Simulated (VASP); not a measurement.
# BaCrF6 (R-3m) in VASP: single point with r2SCAN

Aim: the single point of BaCrF6 with r2SCAN.

Program: VASP 6.6.1. These are calculated values, not measurements. Logs are shortened: lines on timing, memory, paths and dates and some standing lists are left out, and cuts for length are marked.

### 1 The crystal as given

It takes space group R-3m (No. 166, trigonal). The conventional cell has a = 7.349 Å, b = 7.349 Å, c = 7.158 Å, α = 90.00°, β = 90.00°, γ = 120.00°. Ba (site symmetry -3m) is surrounded by 12 F at 2.71 to 3.01 Å. F (site symmetry m) is surrounded by 1 Cr at 1.83 Å. Cr (site symmetry -3m) is surrounded by 6 F at 1.83 Å.

### 2 Single point, r2SCAN

POSCAR reads:

```
BaCrF6
1.0
    3.6746390100      2.1215524300      2.3859078100
   -3.6746390100      2.1215524300      2.3859078100
    0.0000000000     -4.2431048600      2.3859078100
Ba F Cr
1 6 1
Direct
    0.5000000000      0.5000000000      0.5000000000
    0.2600000000      0.8970000000      0.2600000000
    0.2600000000      0.2600000000      0.8970000000
    0.8970000000      0.2600000000      0.2600000000
    0.7400000000      0.1030000000      0.7400000000
    0.1030000000      0.7400000000      0.7400000000
    0.7400000000      0.7400000000      0.1030000000
    0.0000000000      0.0000000000      0.0000000000
```

INCAR.step1 reads:

```
PREC = Accurate ; ENCUT = 520
ISMEAR = -1 ; SIGMA = 0.1108
LREAL = False ; LASPH = True
NELM = 80 ; NBANDS = 42
GGA = PE ; ALGO = Normal
EDIFF = 1E-4 ; LWAVE = True
LCHARG = False
```

INCAR.step2 reads:

```
PREC = Accurate ; ENCUT = 520
EDIFF = 1E-6 ; ISMEAR = -1
SIGMA = 0.1108 ; LREAL = False
LASPH = True ; NELM = 80
ALGO = Normal ; ISIF = 2
LWAVE = False ; LCHARG = False
METAGGA = R2SCAN ; LMIXTAU = True
NBANDS = 42 ; ISTART = 1
```

KPOINTS reads:

```
Automatic mesh
0
Gamma
  4 4 4
  0.5 0.5 0.5
```

Potentials or basis: VASP PAW PBE potentials, release 64 (Ba_sv, F, Cr_pv).

Command:

```console
cat potpaw_PBE.64/Ba_sv/POTCAR potpaw_PBE.64/F/POTCAR potpaw_PBE.64/Cr_pv/POTCAR > POTCAR
cp INCAR.step1 INCAR
mpirun -np 1 vasp_std > vasp.out
cp INCAR.step2 INCAR
mpirun -np 1 vasp_std > vasp.out
```

OUTCAR:

```text
PREC = Accurate
   ENCUT = 520
   EDIFF = 1E-6
   ISMEAR = -1
   LREAL = False
   LASPH = True
   NELM = 80
   ISIF = 2
   METAGGA = R2SCAN
   ISTART = 1

 ion  position               nearest neighbor table
   1  0.500  0.500  0.500-   3 2.71   7 2.71   4 2.71   5 2.71   6 2.71   2 2.71   7 3.01   3 3.01
                             6 3.01   5 3.01   2 3.01   4 3.01   8 3.58   8 3.58
   2  0.260  0.897  0.260-   8 1.83   1 2.71   1 3.01
   3  0.260  0.260  0.897-   8 1.83   1 2.71   1 3.01
   4  0.897  0.260  0.260-   8 1.83   1 2.71   1 3.01
   5  0.740  0.103  0.740-   8 1.83   1 2.71   1 3.01
   6  0.103  0.740  0.740-   8 1.83   1 2.71   1 3.01
   7  0.740  0.740  0.103-   8 1.83   1 2.71   1 3.01
   8  0.000  0.000  0.000-   3 1.83   7 1.83   4 1.83   5 1.83   6 1.83   2 1.83   1 3.58   1 3.58

  LATTYP: Found a trigonal (rhomboedric) cell.
 ALAT       =     4.8679045729
 COS(alpha) =    -0.1396582964

  Lattice vectors:

 A1 = (   3.6746390100,   2.1215524300,   2.3859078100)
 A2 = (  -3.6746390100,   2.1215524300,   2.3859078100)
 A3 = (   0.0000000000,  -4.2431048600,   2.3859078100)

Analysis of symmetry for initial positions (statically):
=====================================================================
 Subroutine PRICEL returns:
 Original cell was already a primitive cell.

 Routine SETGRP: Setting up the symmetry group for a
 trigonal (rhombohedral) supercell.

 Subroutine GETGRP returns: Found 12 space group operations
 (whereof 12 operations were pure point group operations)
 out of a pool of 12 trial point group operations.

The static configuration has the point symmetry D_3d.

Analysis of symmetry for dynamics (positions and initial velocities):
=====================================================================
 Subroutine PRICEL returns:
 Original cell was already a primitive cell.

 Routine SETGRP: Setting up the symmetry group for a
 trigonal (rhombohedral) supercell.

 Subroutine GETGRP returns: Found 12 space group operations
 (whereof 12 operations were pure point group operations)
 out of a pool of 12 trial point group operations.

The dynamic configuration has the point symmetry D_3d.

 Subroutine INISYM returns: Found 12 space group operations
 (whereof 12 operations are pure point group operations),
 and found     1 'primitive' translations

----------------------------------------------------------------------------------------

                                     Primitive cell

  volume of cell :     111.6024

  direct lattice vectors                    reciprocal lattice vectors
     3.674639010  2.121552430  2.385907810     0.136067788  0.078558825  0.139709226
    -3.674639010  2.121552430  2.385907810    -0.136067788  0.078558825  0.139709226
     0.000000000 -4.243104860  2.385907810     0.000000000 -0.157117651  0.139709226

  length of vectors
     4.867906392  4.867906392  4.867904573     0.210248899  0.210248899  0.210248957

  position of ions in fractional coordinates (direct lattice)
     0.500000000  0.500000000  0.500000000
     0.260000000  0.897000000  0.260000000
     0.260000000  0.260000000  0.897000000
     0.897000000  0.260000000  0.260000000
     0.740000000  0.103000000  0.740000000
     0.103000000  0.740000000  0.740000000
     0.740000000  0.740000000  0.103000000
     0.000000000  0.000000000  0.000000000

  ion indices of the primitive-cell ions
   primitive index   ion index
                 1           1
                 2           2
                 3           3
                 4           4
                 5           5
                 6           6
                 7           7
                 8           8

----------------------------------------------------------------------------------------

 KPOINTS: Automatic mesh

Automatic generation of k-mesh.
 Grid dimensions read from file:
 generate k-points for:    4    4    4

 Generating k-lattice:

  Cartesian coordinates                     Fractional coordinates (reciprocal lattice)
     0.034016947  0.019639706  0.034927306     0.250000000  0.000000000  0.000000000
    -0.034016947  0.019639706  0.034927306     0.000000000  0.250000000  0.000000000
     0.000000000 -0.039279413  0.034927306     0.000000000  0.000000000  0.250000000

  Length of vectors
     0.052562225  0.052562225  0.052562239

  Shift w.r.t. Gamma in fractional coordinates (k-lattice)
     0.500000000  0.500000000  0.500000000

 Subroutine IBZKPT returns following result:
 ===========================================

 Found     10 irreducible k-points:

 Following reciprocal coordinates:
            Coordinates               Weight
  0.125000  0.125000  0.125000      2.000000
  0.375000  0.125000  0.125000      6.000000
 -0.375000  0.125000  0.125000      6.000000
 -0.125000  0.125000  0.125000      6.000000
  0.375000  0.375000  0.125000      6.000000
 -0.375000  0.375000  0.125000     12.000000
 -0.125000  0.375000  0.125000     12.000000
 -0.375000 -0.375000  0.125000      6.000000
  0.375000  0.375000  0.375000      2.000000
 -0.375000  0.375000  0.375000      6.000000
   k-points           NKPTS =     10   k-points in BZ     NKDIM =     10   number of bands    NBANDS=     42
   number of dos      NEDOS =    301   number of ions     NIONS =      8
   total plane-waves  NPLWV =  46656
   dimension x,y,z NGX =    36 NGY =   36 NGZ =   36
   dimension x,y,z NGXF=    72 NGYF=   72 NGZF=   72
   ions per type =               1   6   1
   NGX,Y,Z   is equivalent  to a cutoff of  12.29, 12.29, 12.29 a.u.
   NGXF,Y,Z  is equivalent  to a cutoff of  24.59, 24.59, 24.59 a.u.
 SYSTEM =  unknown system
   PREC   = accura    normal or accurate (medium, high low for compatibility)
   ISTART =      1    job   : 0-new  1-cont  2-samecut
   ICHARG =      0    charge: 1-file 2-atom 10-const
   ISPIN  =      1    spin polarized calculation?
   LNONCOLLINEAR =      F non collinear calculations
   LSORBIT =      F    spin-orbit coupling
   LASPH  =      T    aspherical Exc in radial PAW
   ENCUT  =  520.0 eV  38.22 Ry    6.18 a.u.   9.05  9.05  9.05*2*pi/ulx,y,z
   NELM   =     80;   NELMIN=  2; NELMDL=  0     # of ELM steps
   EDIFF  = 0.1E-05   stopping-criterion for ELM
   LREAL  =      F    real-space projection
   EDIFFG = 0.1E-04   stopping-criterion for IOM
   NSW    =      0    number of steps for IOM
   IBRION =     -1    ionic relax: 0-MD 1-quasi-New 2-CG
   NFREE  =      0    steps in history (QN), initial steepest desc. (CG)
   ISIF   =      2    stress and relaxation
   ISYM   =      2    0-nonsym 1-usesym 2-fastsym
   POTIM  = 0.5000    time-step for ionic-motion
   TEBEG  =    0.0;   TEEND  =   0.0 temperature during run
   PSTRESS=    0.0 pullay stress
   NELECT =      64.0000    total number of electrons
   NUPDOWN=      -1.0000    fix difference up-down
   EMIN   =  10.00;   EMAX   =-10.00  energy-range for DOS
   EFERMI =   0.00;   METHOD = LEGACY
   ISMEAR =    -1;   SIGMA  =   0.11  broadening in eV -4-tet -1-fermi 0-gaus
   EFERMI_NEDOS =   21; number of points for ismear=-14 and -15
   IALGO  =     38    algorithm
   IMIX   =      4    mixing-type and parameters
     AMIX     =   0.40;   BMIX     =  1.00
     AMIX_MAG =   1.60;   BMIX_MAG =  1.00
  volume/ion in A,a.u.               =      13.95        94.14
  Fermi-wavevector in a.u.,A,eV,Ry     =   1.360119  2.570253 25.169755  1.849925
  Thomas-Fermi vector in A             =   2.486809
   LORBIT       =      0    0 simple, 1 ext, 2 COOP (PROOUT), +10 PAW based schemes
   METAGGA = R2SCAN    functional components
   LHFCALC =     F    Hartree Fock is set to
   AEXX    =    0.0000 exact exchange contribution
   IVDW    =     0    specifies the selected vdW correction
   LEPSILON=     F    determine dielectric tensor
   LRPA    =     F    only Hartree local field effects (RPA)
 non-spin polarized calculation
  energy-cutoff  :      520.00
  volume of cell :      111.60
 maximum number of plane-waves:      3016
   NGX = 19   NGY = 19   NGZ = 19

 number of electron      64.0000067 magnetization

 Free energy of the ion-electron system (eV)
  ---------------------------------------------------
  ext. energy  EPLUGINS =         0.00000000
  ---------------------------------------------------
  free energy    TOTEN  =       -85.39653597 eV

  energy without entropy =      -85.02943505  energy(sigma->0) =      -85.21298551

 E-fermi :   1.2040     XC(G=0): -10.2169

 val. band max:        1.1988059375   @ k =  -0.3750   0.1250   0.1250
 cond. band min:       1.2100327388   @ k =   0.3750   0.1250   0.1250
 fundamental gap:      0.0112268013
 Fermi energy:         1.2039817236

 k-point     1 :       0.1250    0.1250    0.1250
  band No.  band energies     occupation
      1     -45.3346      2.00000
      2     -45.3346      2.00000
      3     -45.0374      2.00000
      4     -25.7505      2.00000
      5     -23.7296      2.00000
      6     -23.2115      2.00000
[... 34 lines left out ...]
     41       9.0352      0.00000
     42       9.4851      0.00000

 k-point     2 :       0.3750    0.1250    0.1250
  band No.  band energies     occupation
      1     -45.3347      2.00000
      2     -45.3346      2.00000
      3     -45.0374      2.00000
      4     -25.7077      2.00000
      5     -23.7580      2.00000
      6     -23.2660      2.00000
[... 34 lines left out ...]
     41       9.2429      0.00000
     42       9.5102      0.00000

 k-point     3 :      -0.3750    0.1250    0.1250
  band No.  band energies     occupation
      1     -45.3347      2.00000
      2     -45.3346      2.00000
      3     -45.0374      2.00000
      4     -25.7131      2.00000
      5     -23.7596      2.00000
      6     -23.2824      2.00000
[... 34 lines left out ...]
     41       9.2144      0.00000
     42       9.4348      0.00000

 k-point     4 :      -0.1250    0.1250    0.1250
  band No.  band energies     occupation
      1     -45.3346      2.00000
      2     -45.3346      2.00000
      3     -45.0374      2.00000
      4     -25.7556      2.00000
      5     -23.7302      2.00000
      6     -23.2502      2.00000
[... 34 lines left out ...]
     41       9.2804      0.00000
     42       9.4629      0.00000

 k-point     5 :       0.3750    0.3750    0.1250
  band No.  band energies     occupation
      1     -45.3347      2.00000
      2     -45.3346      2.00000
      3     -45.0374      2.00000
      4     -25.6791      2.00000
      5     -23.6925      2.00000
      6     -23.2918      2.00000
[... 34 lines left out ...]
     41       9.3296      0.00000
     42       9.5462      0.00000

 k-point     6 :      -0.3750    0.3750    0.1250
  band No.  band energies     occupation
      1     -45.3347      2.00000
      2     -45.3346      2.00000
      3     -45.0374      2.00000
      4     -25.6831      2.00000
      5     -23.7039      2.00000
      6     -23.2915      2.00000
[... 34 lines left out ...]
     41       9.3247      0.00000
     42       9.5105      0.00000

 k-point     7 :      -0.1250    0.3750    0.1250
  band No.  band energies     occupation
      1     -45.3347      2.00000
      2     -45.3346      2.00000
      3     -45.0374      2.00000
      4     -25.7116      2.00000
      5     -23.7651      2.00000
      6     -23.2512      2.00000
[... 34 lines left out ...]
     41       8.9878      0.00000
     42       9.5561      0.00000

 k-point     8 :      -0.3750   -0.3750    0.1250
  band No.  band energies     occupation
      1     -45.3347      2.00000
      2     -45.3346      2.00000
      3     -45.0374      2.00000
      4     -25.6816      2.00000
      5     -23.7070      2.00000
      6     -23.3099      2.00000
[... 34 lines left out ...]
     41       9.1731      0.00000
     42       9.6211      0.00000

 k-point     9 :       0.3750    0.3750    0.3750
  band No.  band energies     occupation
      1     -45.3347      2.00000
      2     -45.3347      2.00000
      3     -45.0375      2.00000
      4     -25.6515      2.00000
      5     -23.6309      2.00000
      6     -23.3394      2.00000
[... 34 lines left out ...]
     41       9.4216      0.00000
     42       9.4216      0.00000

 k-point    10 :      -0.3750    0.3750    0.3750
  band No.  band energies     occupation
      1     -45.3347      2.00000
      2     -45.3347      2.00000
      3     -45.0374      2.00000
      4     -25.6541      2.00000
      5     -23.6493      2.00000
      6     -23.3504      2.00000
[... 34 lines left out ...]
     41       9.3405      0.00000
     42       9.4846      0.00000

------------------------ aborting loop because EDIFF is reached ----------------------------------------

  FORCE on cell =-STRESS in cart. coord.  units (eV):
  Direction    XX          YY          ZZ          XY          YZ          ZX
  --------------------------------------------------------------------------------------
  -------------------------------------------------------------------------------------
  Total       -1.2764292     -1.2764275      1.2090008      0.0000000     -0.0000000      0.0000000
  in kB      -18.3245765    -18.3245524     17.3565663      0.0000000     -0.0000000      0.0000000
  external PRESSURE =      -6.4308542 kB  Pullay stress =       0.0000000 kB

 VOLUME and BASIS-vectors are now :
 -----------------------------------------------------------------------------
  energy-cutoff  :      520.00
  volume of cell :      111.60
      direct lattice vectors                 reciprocal lattice vectors
     3.674639010  2.121552430  2.385907810     0.136067788  0.078558825  0.139709226
    -3.674639010  2.121552430  2.385907810    -0.136067788  0.078558825  0.139709226
     0.000000000 -4.243104860  2.385907810     0.000000000 -0.157117651  0.139709226

 POSITION                                       TOTAL-FORCE (eV/Angst)
 -----------------------------------------------------------------------------------
      0.00000      0.00000      3.57886         0.000000      0.000000      0.000000
     -2.34075      1.35143      3.38083        -0.496112      0.286430      0.384380
      0.00000     -2.70286      3.38083         0.000000     -0.572860      0.384380
      2.34075      1.35143      3.38083         0.496112      0.286430      0.384380
      2.34075     -1.35143      3.77689         0.496112     -0.286430     -0.384380
     -2.34075     -1.35143      3.77689        -0.496112     -0.286430     -0.384380
      0.00000      2.70286      3.77689         0.000000      0.572860     -0.384380
      0.00000      0.00000      0.00000         0.000000      0.000000      0.000000
 -----------------------------------------------------------------------------------
    total drift:                               -0.000000      0.000000     -0.000000

  FREE ENERGIE OF THE ION-ELECTRON SYSTEM (eV)
  ---------------------------------------------------
  free  energy   TOTEN  =       -85.3965359666 eV

  energy  without entropy=      -85.0294350523  energy(sigma->0) =      -85.21298551
```

Wall time 3.4 min (1 thread of Intel Xeon Platinum 8488C (Sapphire Rapids), shared host); peak memory 0.24 GiB.

What came out:

| Property | Result |
| --- | --- |
| Free energy | -85.3965 eV |
| Pressure | -0.6 GPa |
| Largest force | 0.690 eV/Å |
| Band gap on the k mesh | none (metal or under the smearing width) |

Forces in eV/Å, atoms in the order of the input:
```
Ba   0.000  0.000  0.000
F   -0.496  0.286  0.384
F    0.000 -0.573  0.384
F    0.496  0.286  0.384
F    0.496 -0.286 -0.384
F   -0.496 -0.286 -0.384
F    0.000  0.573 -0.384
Cr   0.000  0.000  0.000
```

Caveat: the PAW data sets were made with another functional, which shifts forces and pressure a little; the run has no spin polarisation; semilocal functionals often make such compounds metallic where correlation or magnetic order opens a gap, which also shifts bond lengths.
